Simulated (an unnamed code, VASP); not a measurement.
# TePt: VASP beside the unnamed code, part 2 of 2

One calculation is typed for both programs; each brings its own data sets and cutoff. How far apart do they land? The cell is taken from a series of VASP runs on this material, whose earlier steps may have relaxed, scaled or displaced it; both programs get it as it stands.

VASP 6.6.1 and the unnamed code.

So far: Set-up; VASP: relaxation of cell and atoms, LDA.

### 3. The unnamed code: relaxation of cell and atoms, LDA

Level of this step: the unnamed code beside VASP: Kohn-Sham DFT, plane waves, LDA (unnamed code).

The unnamed code runs on its default PAW (the set named soft_2) files.

The same cell, functional (in two slightly different forms), mesh and smearing now go to the unnamed code, which takes its cutoff from its data sets.

input.yaml

```yaml
crystal:
  lattice:
    - [1.9662686583, 1.1352257391, 6.5825037865]
    - [-1.9662686583, 1.1352257391, 6.5825037865]
    - [0.0, -2.2704514783, 6.5825037865]
  atoms:
    - { symbol: Pt, position: [0.6299703893, 0.6299703893, 0.6299703893] }
    - { symbol: Pt, position: [0.3700296107, 0.3700296107, 0.3700296107] }
    - { symbol: Te, position: [0.9009388043, 0.9009388043, 0.9009388043] }
    - { symbol: Te, position: [0.0990611957, 0.0990611957, 0.0990611957] }
hamiltonian:
  xc: lda
  pseudopotentials: { kind: paw }
kpoints:
  mp_grid: { grid: [10, 10, 10] }
scf:
  occupations: { method: methfessel_paxton, width: 0.15 }
relax:
  f_tol: 0.01
  max_steps: 60
  cell: { stress_tol: 0.05 }
output:
  forces: true
  stress: true
```

Launch:

```
dft run input.yaml --threads 4 --pin off --max-ram 9216MiB --backend cpu --events-out ev --progress --plain --runs-dir out
```

Numbers of over 12 decimals in the logs are rounded to 6 here.

What it wrote:

```text
basis.fft_grid_basis auto: the FFT boxes are laid along the combinations [[1, 0, -1], [0, 1, -1], [0, 0, 1]] of the cell's own vectors, 3.933, 3.933 and 6.963 Å long. The dense box has 27×27×48 points. Along the cell's own vectors, as sized, it would have 48×48×48, 3.16 times as many. Of the 12 symmetry operations that the crystal satisfies within crystal.symmetry.tolerance (time reversal apart; of a slab, those that [...]
Engine: dft, aarch64-unknown-linux-gnu
Pseudopotentials: kind: paw
Pseudopotential: Pt, paw, valence charge 18, recommended cutoff 420 eV (normal), Pt.paw
Pseudopotential: Te, paw, valence charge 16, recommended cutoff 420 eV (normal), Te.paw
Functional definition: SPW92
  exchange = slater_x
  correlation = pw_c
Crystal: 4 atoms, lattice volume = 88.159 Å³
Basis set: ecut = 420 eV, 1737 PW (Γ), FFT grids on a1−a3, a2−a3, a3
Bands: 41, of which v1, the nominal top of the filled ones, is band 34 counted from 1 (33 counted from 0)
Symmetry: 12 space group operations
Space group: R-3m (ITA 166), of the structure as read, at distance tolerance 4.5e-5 Å
k-points: 116 of 1000
Non-local potential: Pt, projectors of the file, l = 0: 3, l = 1: 2, l = 2: 2, l = 3: 1
Non-local potential: Te, projectors of the file, l = 0: 2, l = 1: 2, l = 2: 2, l = 3: 2
PAW form: soft (Blöchl's): semilocal exchange-correlation on the pseudo side does not see the compensation charge
PAW frozen core: Pt, regenerated for the run's functional, and the local potential with it (the file was generated under x = pbe(κ = 0.804, μ = 0.219515), c = pbe(β = 0.066725))
PAW frozen core: Te, regenerated for the run's functional, and the local potential with it (the file was generated under x = pbe(κ = 0.804, μ = 0.219515), c = pbe(β = 0.066725))
PAW one-centre angular grid: Pt, 590 points (default); XC on 64 Gauss nodes
PAW one-centre angular grid: Te, 590 points (default); XC on 64 Gauss nodes
Initial density: superposition of atomic densities (neutral atoms: chi_scale 0, normalization atom), corrected by the library's trained network
Initial wavefunctions: pseudopotential atomic-orbital guess
Functional: x = slater, c = lda
SCF iter   1: F=—  HF=-38145.758887 eV  |F-HF|=—  |Δ(HF+E_count)|=         —  Δρ=6.68e-3  dr2=2.39e-2  ethr=1.77e-3  ⟨swp⟩=6.6  Hψ=18852  notcnv=0  defer=1
preconditioner: auto → LDOS  [metal: Δε(μ)=0.008 eV  Ē_g=8.917 eV  σ=0.150 eV  W_gap=0.04  n_scr=28 (ndim 8)  ℏωp=22.4 eV  f_vac=0.016  D(μ)=1.95/eV (n_scr^D=16)  β→1.0]
SCF iter   2: F=—  HF=-38145.756439 eV  |F-HF|=—  |Δ(HF+E_count)|=   2.45e-3  S|Δr|=    0.00e0  Δρ=3.21e-3  dr2=1.25e-2  ethr=3.51e-5  ⟨swp⟩=2.0  Hψ=8876  notcnv=0  defer=12
SCF iter   3: F=—  HF=-38145.752360 eV  |F-HF|=—  |Δ(HF+E_count)|=   4.08e-3  S|Δr|=    0.00e0  Δρ=8.98e-4  dr2=1.03e-3  ethr=1.84e-5  ⟨swp⟩=2.0  Hψ=7517  notcnv=0  defer=12
SCF iter   4: F=—  HF=-38145.752051 eV  |F-HF|=—  |Δ(HF+E_count)|=   3.09e-4  S|Δr|=    0.00e0  Δρ=1.71e-4  dr2=3.40e-5  ethr=1.52e-6  ⟨swp⟩=2.0  Hψ=7515  notcnv=0  defer=12
SCF iter   5: F=—  HF=-38145.752041 eV  |F-HF|=—  |Δ(HF+E_count)|=   9.88e-6  S|Δr|=    0.00e0  Δρ=4.13e-5  dr2=1.73e-6  ethr=5.00e-8  ⟨swp⟩=2.0  Hψ=7525  notcnv=0  defer=12
SCF iter   6: F=—  HF=-38145.752041 eV  |F-HF|=—  |Δ(HF+E_count)|=   1.75e-7  S|Δr|=    0.00e0  Δρ=1.28e-5  dr2=1.59e-7  ethr=2.54e-9  ⟨swp⟩=2.2  Hψ=7794  notcnv=0  defer=12
SCF iter   7: F=-38145.752041 eV  HF=-38145.752041 eV  |F-HF|=2.95e-9  |Δ(HF+E_count)|=   2.41e-8  S|Δr|=    0.00e0  Δρ=3.02e-6  dr2=7.69e-9  ethr=1.47e-10  ⟨swp⟩=4.7  Hψ=15084  notcnv=0
SCF 1 converged in 7 iterations: F = -38145.752041 eV  dr2 = 7.69e-9
  greatest PAW one-centre occupation: 1.000 electrons in one spin orbital (limit 2), on the Pt atom at site 1 (counted from 0), in its partial waves of l = 0
relax step   1: F+E_penalty+E_count = -38145.75204089 eV  Δ(F+E_penalty+E_count) = +0.000e0 eV  max|allowed force component| = 2.411e-2 eV/Å  Δτ_max = 0.0000 Å  P = -0.229 GPa  Ω = 88.159 Å³  (7 SCF iters, dr2 threshold 1.00e-7 eV, accepted)
[...]
relax step   2: F+E_penalty+E_count = -38145.75068552 eV  Δ(F+E_penalty+E_count) = +1.355e-3 eV  max|allowed force component| = 9.786e-2 eV/Å  Δτ_max = 0.0149 Å  P = +0.479 GPa  Ω = 88.168 Å³  energy of the carried Pulay correction = -2.724e-6 eV  (5 SCF iters, dr2 threshold 1.66e-7 eV, rejected (line search))
[...]
relax step   3: F+E_penalty+E_count = -38145.75221531 eV  Δ(F+E_penalty+E_count) = -1.744e-4 eV  max|allowed force component| = 2.114e-3 eV/Å  Δτ_max = 0.0018 Å  P = +0.009 GPa  Ω = 88.063 Å³  energy of the carried Pulay correction = +2.809e-5 eV  (8 SCF iters, accepted)
[...]
relax step   4: F+E_penalty+E_count = -38145.75218893 eV  Δ(F+E_penalty+E_count) = +2.638e-5 eV  max|allowed force component| = 2.111e-3 eV/Å  Δτ_max = 0.0000 Å  P = +0.009 GPa  Ω = 88.063 Å³  stress off target by 3.37e-2 GPa  SCF on the basis re-selected at this cell (its energy is not comparable with the rows above)  (3 SCF iters)
basis re-selected at this cell: Δ(F+E_penalty+E_count) = +2.638e-5 eV, ΔP = +0.000 GPa vs the last step (what re-selecting the basis moved, of the pressure what is left beyond the Pulay correction that the steps carried, after the strain that the cell walked since its last selection, with what the two solves' SCF thresholds leave and, on support functions, any second-order correction that the steps lacked; it is no m [...]
SCF converged after 3 iterations
Stability not checked: this state was not tested for a lower state beside it, because cold or Methfessel-Paxton smearing, or corrected tetrahedra, fill the levels in a way that the test cannot read (fill_not_monotonic; see scf.lower_state_search)
Free energy (F): -38145.752189 eV
Harris-Foulkes:  -38145.752189 eV  (|F-HF|=3.64e-11)
Internal energy: -38145.751431 eV  (E = F + TS)
E sigma→0 (E₀):  -38145.751999 eV
Entropy (-TS):   -0.000758 eV (-0.190 meV/atom)
Fermi energy:    14.828314 eV
--- Per-component energies (eV) ---
  E_band       = -910.484163
  E_kinetic    = 1646.993049
  E_local      = -6841.888772  (includes V_loc(G=0)·N_el)
  E_nonlocal   = -195.914562
  E_hartree    = 3328.727167
  E_xc         = -771.417955
  E_vxc        = -819.078463  (∫ρ·V_xc dr)
  E_paw        = -27377.167132  (= ΣΔE_a)
  E_vpaw       = -1358.049608  (= ΣTr[D̂ρ^β])
  E_aug_tail   = -0.000101  (compensation charges beyond the density's cutoff)
  E_ewald      = -7937.368187
  E_core_change = 2.285061  (= ΣΔE_core)
  E_smearing   = -0.000758  (= −TS)
  E_closure    = -0.000000  (closes the sum)
  Σ components = -38145.752189   (vs F -38145.752189, Δ=0.00e0)
--- Forces (eV/Å), atoms counted from 1 ---
  atom   1  Pt     0.00000000    -0.00000000     0.00211105
  atom   2  Pt     0.00000000     0.00000000    -0.00211105
  atom   3  Te     0.00000000     0.00000000    -0.00150371
  atom   4  Te     0.00000000    -0.00000000     0.00150371
  max |Σ_I F_I| component: 1.16e-18 eV/Å
--- Stress (GPa, compression-positive) ---
       -0.002741       0.000000      -0.000000
        0.000000      -0.002741      -0.000000
       -0.000000      -0.000000       0.033731
  P = ⅓ Tr σ = 0.0094 GPa (0.094 kbar)
--- Relaxed structure (3 steps of the walk, 2 accepted, 1 SCFs on fresh bases) ---
  F+E_penalty+E_count = -38145.75218893 eV   max|allowed force component| = 2.111e-3 eV/Å   (the final SCF, on the basis selected at the relaxed cell)
  cell:  # Å, volume = 88.0630 Å³
    - [1.965493, 1.134778, 6.580513]
    - [-1.965493, 1.134778, 6.580513]
    - [0, -2.269556, 6.580513]
  atoms:
    - { symbol: Pt, position: [0.630054, 0.630054, 0.630054] }
    - { symbol: Pt, position: [0.369946, 0.369946, 0.369946] }
    - { symbol: Te, position: [0.901031, 0.901031, 0.901031] }
    - { symbol: Te, position: [0.098969, 0.098969, 0.098969] }
```

Elapsed: 21 s, on 4 threads of Arm Neoverse V1, shared host; peak memory 0.61 GiB; 82 s of CPU time.

### 4. Differences

Known differences besides the potentials themselves: the two LDA forms differ slightly; both relaxations stop at a tolerance, which leaves soft axes loose, and VASP keeps its plane-wave basis; the data sets hold 68 valence electrons in the unnamed code (default PAW (the set named soft_2) files) and 32 in VASP; the cutoff is 420 eV in the unnamed code and 450 eV in VASP; VASP's log shows a relativistic correction to its local exchange, the unnamed code's none; the unnamed code adds a Pulay correction to the stress that steers its cell, VASP none. Total energies have different zeros and are not compared.

Compared:

```
                                         quantity  unnamed  VASP  difference
                                      volume (Å³)   88.06  88.18     -0.13 %
edge a after relaxation, in the typed setting (Å)   6.961  6.963     -0.03 %
```

The walks stopped with 0.01 GPa left in the unnamed code and -0.01 GPa in VASP; each walk ends within a tolerance, so the volume difference is uncertain by about these residues over the bulk modulus, most in soft cells.

### 5. Results

| Item | Value |
| --- | --- |
| difference in volume (relaxation of cell and atoms, LDA) | -0.13 % |

The difference in volume is -0.13 % (relaxation of cell and atoms, LDA), within the 1.2 % picked in this series as the mark of a large difference, as far as the stopping tolerances let one tell. Such differences can come from data sets, numerical settings and the points named under the comparisons, not from the functional's error against experiment.

[Lines on the potential files, build, host, timing and source positions are cut from VASP's logs without a mark.]

[Logs are printed without paths, hosts, clocks, repeated set-up lines and the standing remarks that a program may print on its own settings, such as how far it seeks lower states.]

[Hosts, paths, dates, database ids (printed as entryN), source tags and the programs' standing remarks are cut or masked in the printed files.]
